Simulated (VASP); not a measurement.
# NaHCO3 (P2_1/c) in VASP: single point with PBEsol+D3(BJ)

Aim: the single point of NaHCO3 with PBEsol+D3(BJ).

Program: VASP 6.6.1. These are calculated values, not measurements. Logs are shortened: lines on timing, memory, paths and dates and some standing lists are left out, and cuts for length are marked.

### Step 1. The cell of the first run

Symmetry: P2_1/c, No. 14, monoclinic system. Conventional cell: a = 3.530 Å, b = 9.700 Å, c = 8.111 Å, α = 90.00°, β = 112.43°, γ = 90.00°. Na (site symmetry 1) has 16 O at 2.41 to 4.18 Å and 6 H at 2.73 to 4.03 Å and 6 C at 3.11 to 3.62 Å and 4 Na at 3.53 to 3.71 Å within 4.2 Å. O (site symmetry 1) has 1 H at 1.05 Å and 1 C at 1.34 Å within 1.4 Å. Within 1.7 Å of O (site symmetry 1) lie 1 C at 1.28 Å and 1 H at 1.51 Å. Within 1.7 Å of O (site symmetry 1) lie 1 C at 1.26 Å. Within 1.7 Å of C (site symmetry 1) lie 3 O at 1.26 to 1.34 Å. Within 1.4 Å of H (site symmetry 1) lie 1 O at 1.05 Å.

### Step 2. Single point, PBEsol+D3(BJ)

File INCAR:

```
SYSTEM = NaHCO3
PREC = Accurate
ENCUT = 520
EDIFF = 1E-6
ISMEAR = 0
SIGMA = 0.01
LREAL = Auto
LASPH = .True.
NELM = 100
ALGO = Normal
ISIF = 2
LWAVE = .False.
LCHARG = .True.
GGA = PS
IVDW = 12
LELF = .True.
LVHAR = .True.
NBANDS = 78
```

File KPOINTS:

```
Automatic mesh
0
Gamma
  5 2 3
  0 0 0
```

File POSCAR:

```
NaHCO3
1.0
    3.5300000000      0.0000000000      0.0000000000
    0.0000000000      9.7000000000      0.0000000000
   -3.0950770463      0.0000000000      7.4973956828
Na O C H
4 12 4 4
Direct
    0.5755451939     -0.0051058729      0.2862673959
    0.4244548061      0.4948941271      0.2137326041
    0.4244548061      0.0051058729      0.7137326041
    0.5755451939      0.5051058729      0.7862673959
    0.5069587624      0.8264805901      0.9401484384
    0.4930412376      0.3264805901      0.5598515616
    0.4930412376      0.1735194099      0.0598515616
    0.5069587624      0.6735194099      0.4401484384
    0.0148255379      0.8335278855      0.2055086452
    0.9851744621      0.3335278855      0.2944913548
    0.9851744621      0.1664721145      0.7944913548
    0.0148255379      0.6664721145      0.7055086452
    0.8073119715      0.6289126925      0.0703372877
    0.1926880285      0.1289126925      0.4296627123
    0.1926880285      0.3710873075      0.9296627123
    0.8073119715      0.8710873075      0.5703372877
    0.7873542419      0.7585760721      0.0757692435
    0.2126457581      0.2585760721      0.4242307565
    0.2126457581      0.2414239279      0.9242307565
    0.7873542419      0.7414239279      0.5757692435
    0.3091050547      0.7431320991      0.3483970353
    0.6908949453      0.2431320991      0.1516029647
    0.6908949453      0.2568679009      0.6516029647
    0.3091050547      0.7568679009      0.8483970353
```

Potentials or basis: VASP PAW PBE potentials, release 64 (Na_pv, O, C, H).

Launch:

```sh
$ cat potpaw_PBE.64/Na_pv/POTCAR potpaw_PBE.64/O/POTCAR potpaw_PBE.64/C/POTCAR potpaw_PBE.64/H/POTCAR > POTCAR
$ mpirun -np 1 vasp_std > vasp.out
```

OUTCAR:

```text
SYSTEM = NaHCO3
   PREC = Accurate
   ENCUT = 520
   EDIFF = 1E-6
   ISMEAR = 0
   LREAL = Auto
   LASPH = .True.
   NELM = 100
   ISIF = 2
   GGA = PS
   IVDW = 12
 IVDW          = 12

 ion  position               nearest neighbor table
   1  0.576  0.995  0.286-
   2  0.424  0.495  0.214-
   3  0.424  0.005  0.714-
   4  0.576  0.505  0.786-
   5  0.507  0.826  0.940-  24 1.05  17 1.34
   6  0.493  0.326  0.560-  23 1.05  18 1.34
   7  0.493  0.174  0.060-  22 1.05  19 1.34
   8  0.507  0.674  0.440-  21 1.05  20 1.34
   9  0.015  0.834  0.206-  17 1.28
  10  0.985  0.334  0.294-  18 1.28
  11  0.985  0.166  0.794-  19 1.28
  12  0.015  0.666  0.706-  20 1.28
  13  0.807  0.629  0.070-  17 1.26
  14  0.193  0.129  0.430-  18 1.26
  15  0.193  0.371  0.930-  19 1.26
  16  0.807  0.871  0.570-  20 1.26
  17  0.787  0.759  0.076-  13 1.26   9 1.28   5 1.34
  18  0.213  0.259  0.424-  14 1.26  10 1.28   6 1.34
  19  0.213  0.241  0.924-  15 1.26  11 1.28   7 1.34
  20  0.787  0.741  0.576-  16 1.26  12 1.28   8 1.34
  21  0.309  0.743  0.348-   8 1.05
  22  0.691  0.243  0.152-   7 1.05
  23  0.691  0.257  0.652-   6 1.05
  24  0.309  0.757  0.848-   5 1.05

  LATTYP: Found a simple monoclinic cell.
 ALAT       =     3.5300000000
 B/A-ratio  =     2.7478753541
 C/A-ratio  =     2.1274787535
 COS(beta)  =    -0.0579125105

  Lattice vectors:

 A1 = (   3.5300000000,   0.0000000000,   0.0000000000)
 A2 = (   0.0000000000,  -9.7000000000,   0.0000000000)
 A3 = (  -0.4349229537,   0.0000000000,  -7.4973956828)

Analysis of symmetry for initial positions (statically):
=====================================================================
 Subroutine PRICEL returns:
 Original cell was already a primitive cell.

 Routine SETGRP: Setting up the symmetry group for a
 simple monoclinic supercell.

 Subroutine GETGRP returns: Found  4 space group operations
 (whereof  2 operations were pure point group operations)
 out of a pool of  4 trial point group operations.

The static configuration has the point symmetry S_2 .
 The point group associated with its full space group is C_2h.

Analysis of symmetry for dynamics (positions and initial velocities):
=====================================================================
 Subroutine PRICEL returns:
 Original cell was already a primitive cell.

 Routine SETGRP: Setting up the symmetry group for a
 simple monoclinic supercell.

[... 144 lines left out ...]
   IBRION =     -1    ionic relax: 0-MD 1-quasi-New 2-CG
   NFREE  =      0    steps in history (QN), initial steepest desc. (CG)
   ISIF   =      2    stress and relaxation
   ISYM   =      2    0-nonsym 1-usesym 2-fastsym
   POTIM  = 0.5000    time-step for ionic-motion
   TEBEG  =    0.0;   TEEND  =   0.0 temperature during run
   PSTRESS=    0.0 pullay stress
   NELECT =     120.0000    total number of electrons
   NUPDOWN=      -1.0000    fix difference up-down
   EMIN   =  10.00;   EMAX   =-10.00  energy-range for DOS
   EFERMI =   0.00;   METHOD = LEGACY
   ISMEAR =     0;   SIGMA  =   0.01  broadening in eV -4-tet -1-fermi 0-gaus
   EFERMI_NEDOS =   21; number of points for ismear=-14 and -15
   IALGO  =     38    algorithm
   IMIX   =      4    mixing-type and parameters
     AMIX     =   0.40;   BMIX     =  1.00
     AMIX_MAG =   1.60;   BMIX_MAG =  1.00
  volume/ion in A,a.u.               =      10.70        72.18
  Fermi-wavevector in a.u.,A,eV,Ry     =   1.270524  2.400943 21.962958  1.614232
  Thomas-Fermi vector in A             =   2.403507
   LORBIT       =      0    0 simple, 1 ext, 2 COOP (PROOUT), +10 PAW based schemes
   GGA     = PS    functional components
   LHFCALC =     F    Hartree Fock is set to
   AEXX    =    0.0000 exact exchange contribution
   IVDW    =    12    specifies the selected vdW correction
   LEPSILON=     F    determine dielectric tensor
   LRPA    =     F    only Hartree local field effects (RPA)
 non-spin polarized calculation
 Gauss-broadening in eV      SIGMA  =   0.01
  energy-cutoff  :      520.00
  volume of cell :      256.72
 maximum number of plane-waves:      6946
 NGX is ok and might be reduce to    28
   NGX = 13   NGY = 37   NGZ = 31

 number of electron     119.9999998 magnetization

 Free energy of the ion-electron system (eV)
  ---------------------------------------------------
  ext. energy  EPLUGINS =         0.00000000
  ---------------------------------------------------
  free energy    TOTEN  =      -157.06634028 eV

  energy without entropy =     -157.06634028  energy(sigma->0) =     -157.06634028

 E-fermi :  -0.2303     XC(G=0):  -9.0455

 val. band max:       -0.3545517597   @ k =   0.0000   0.0000   0.0000
 cond. band min:       4.8223066000   @ k =   0.0000   0.0000   0.0000
 fundamental gap:      5.1768583597
 Fermi energy:        -0.2302641322

 k-point     1 :       0.0000    0.0000    0.0000
  band No.  band energies     occupation
      1     -22.4201      2.00000
      2     -22.3927      2.00000
      3     -22.0851      2.00000
      4     -22.0317      2.00000
      5     -21.1237      2.00000
      6     -21.1163      2.00000
[... 1189 lines left out ...]
     71       9.4632      0.00000
     72       9.4632      0.00000
 [bands above 72 left out]

------------------------ aborting loop because EDIFF is reached ----------------------------------------

 Edisp (eV)   -1.78883

 E8    (eV) :    -0.9925

  FORCE on cell =-STRESS in cart. coord.  units (eV):
  Direction    XX          YY          ZZ          XY          YZ          ZX
  --------------------------------------------------------------------------------------
  -------------------------------------------------------------------------------------
  Total      -3.28863     0.20827    -3.15950     0.00000     0.00000    -0.15251
  in kB     -20.52429     1.29982   -19.71844     0.00000     0.00000    -0.95179
  external pressure =      -12.98 kB  Pullay stress =        0.00 kB

 VOLUME and BASIS-vectors are now :
 -----------------------------------------------------------------------------
  energy-cutoff  :      520.00
  volume of cell :      256.72
      direct lattice vectors                 reciprocal lattice vectors
     3.530000000  0.000000000  0.000000000     0.283286119  0.000000000  0.116946257
     0.000000000  9.700000000  0.000000000     0.000000000  0.103092784  0.000000000
    -3.095077046  0.000000000  7.497395683     0.000000000  0.000000000  0.133379648

 POSITION                                       TOTAL-FORCE (eV/Angst)
 -----------------------------------------------------------------------------------
      1.14565      9.65047      2.14626         0.003218     -0.002531     -0.001207
      0.83681      4.80047      1.60244        -0.003218     -0.002531      0.001207
     -0.71073      0.04953      5.35114        -0.003218      0.002531      0.001207
     -0.40188      4.89953      5.89496         0.003218      0.002531     -0.001207
     -1.12027      8.01686      7.04866        -0.064188      0.097843     -0.123023
      0.00765      3.16686      4.19743         0.064188      0.097843      0.123023
[... 16 lines left out ...]
      0.42210      2.49162      4.88533         0.044241     -0.031749      0.072810
     -1.53471      7.34162      6.36077        -0.044241     -0.031749     -0.072810
 -----------------------------------------------------------------------------------
    total drift:                               -0.000000      0.000000     -0.000000

  FREE ENERGIE OF THE ION-ELECTRON SYSTEM (eV)
  ---------------------------------------------------
  free  energy   TOTEN  =      -158.8551737744 eV

  energy  without entropy=     -158.8551737744  energy(sigma->0) =     -158.85517377
```

OSZICAR:

```text
N       E                     dE             d eps       ncg     rms          rms(c)
DAV:   1     0.136384139084E+04    0.13638E+04   -0.59866E+04  2536   0.166E+03
DAV:   2     0.294599917724E+02   -0.13344E+04   -0.12635E+04  2824   0.445E+02
DAV:   3    -0.158950811731E+03   -0.18841E+03   -0.18498E+03  2736   0.187E+02
DAV:   4    -0.168445420976E+03   -0.94946E+01   -0.93743E+01  3088   0.448E+01
DAV:   5    -0.168766569377E+03   -0.32115E+00   -0.32034E+00  3160   0.824E+00    0.228E+01
DAV:   6    -0.157301143431E+03    0.11465E+02   -0.40046E+01  3368   0.266E+01    0.880E+00
DAV:   7    -0.157168918274E+03    0.13223E+00   -0.30163E+00  3208   0.756E+00    0.520E+00
DAV:   8    -0.157082605898E+03    0.86312E-01   -0.76600E-01  3232   0.365E+00    0.126E+00
DAV:   9    -0.157059325498E+03    0.23280E-01   -0.89570E-02  3248   0.165E+00    0.467E-01
DAV:  10    -0.157064622506E+03   -0.52970E-02   -0.35315E-02  3040   0.671E-01    0.202E-01
DAV:  11    -0.157065796236E+03   -0.11737E-02   -0.41155E-03  2872   0.324E-01    0.716E-02
DAV:  12    -0.157066144295E+03   -0.34806E-03   -0.68122E-04  3032   0.146E-01    0.348E-02
DAV:  13    -0.157066332802E+03   -0.18851E-03   -0.23956E-04  2688   0.652E-02    0.157E-02
DAV:  14    -0.157066337485E+03   -0.46834E-05   -0.17284E-05  2984   0.238E-02    0.667E-03
DAV:  15    -0.157066340303E+03   -0.28180E-05   -0.10239E-05  2560   0.130E-02    0.394E-03
DAV:  16    -0.157066340284E+03    0.18925E-07   -0.75015E-07  2000   0.581E-03
   1 F= -.15885517E+03 E0= -.15885517E+03  d E =-.153828E-70
```

stdout:

```text
POSCAR found type information on POSCAR NaO C H
 POSCAR found :  4 types and      24 ions
 scaLAPACK will be used
 -----------------------------------------------------------------------------
|                                                                             |
|                                                                             |
|     You enforced a specific xc type in the INCAR file but a different       |
|     I HOPE YOU KNOW WHAT YOU ARE DOING!                                     |
|                                                                             |
 -----------------------------------------------------------------------------

 LDA part: xc-table for (Slater+PW92), standard interpolation
 POSCAR, INCAR and KPOINTS ok, starting setup
 FFT: planning ... GRIDC
 FFT: planning ... GRID_SOFT
 FFT: planning ... GRID
 WAVECAR not read
 entering main loop
```

Run time: 7.4 min. Hardware: 1 thread of AMD EPYC 7R13 (Zen 3), shared host; peak memory 0.43 GiB.

What came out:

```
Free energy                : -158.8552 eV
Pressure                   : -1.3 GPa
Largest force              : 0.346 eV/Å
Band gap on the k mesh     : 5.18 eV
Dispersion energy per atom : -0.075 eV
```

Forces on the atoms (eV/Å):
```
Na   0.003 -0.003 -0.001
Na  -0.003 -0.003  0.001
Na  -0.003  0.003  0.001
Na   0.003  0.003 -0.001
O   -0.064  0.098 -0.123
O    0.064  0.098  0.123
O    0.064 -0.098  0.123
O   -0.064 -0.098 -0.123
O    0.117  0.166  0.264
O   -0.117  0.166 -0.264
O   -0.117 -0.166 -0.264
O    0.117 -0.166  0.264
O    0.027 -0.344 -0.014
O   -0.027 -0.344  0.014
O   -0.027  0.344  0.014
O    0.027  0.344 -0.014
C   -0.031  0.080 -0.049
C    0.031  0.080  0.049
C    0.031 -0.080  0.049
C   -0.031 -0.080 -0.049
H   -0.044  0.032 -0.073
H    0.044  0.032  0.073
H    0.044 -0.032  0.073
H   -0.044 -0.032 -0.073
```

Levels at points of the mesh, in eV from the valence-band top:
```csv
k point,band 56,band 57,band 58,band 59,band 60,band 61,band 62,band 63,band 64,band 65
"(0.00, 0.00, 0.00)",-0.89,-0.74,-0.57,-0.15,0.00,5.18,5.69,5.77,6.05,6.14
"(0.00, 0.50, 0.00)",-0.86,-0.67,-0.67,-0.07,-0.07,5.69,5.69,5.73,5.73,6.10
```

Caveat: the PAW data sets were made with another functional, which shifts forces and pressure a little. A k mesh can miss the band edges.
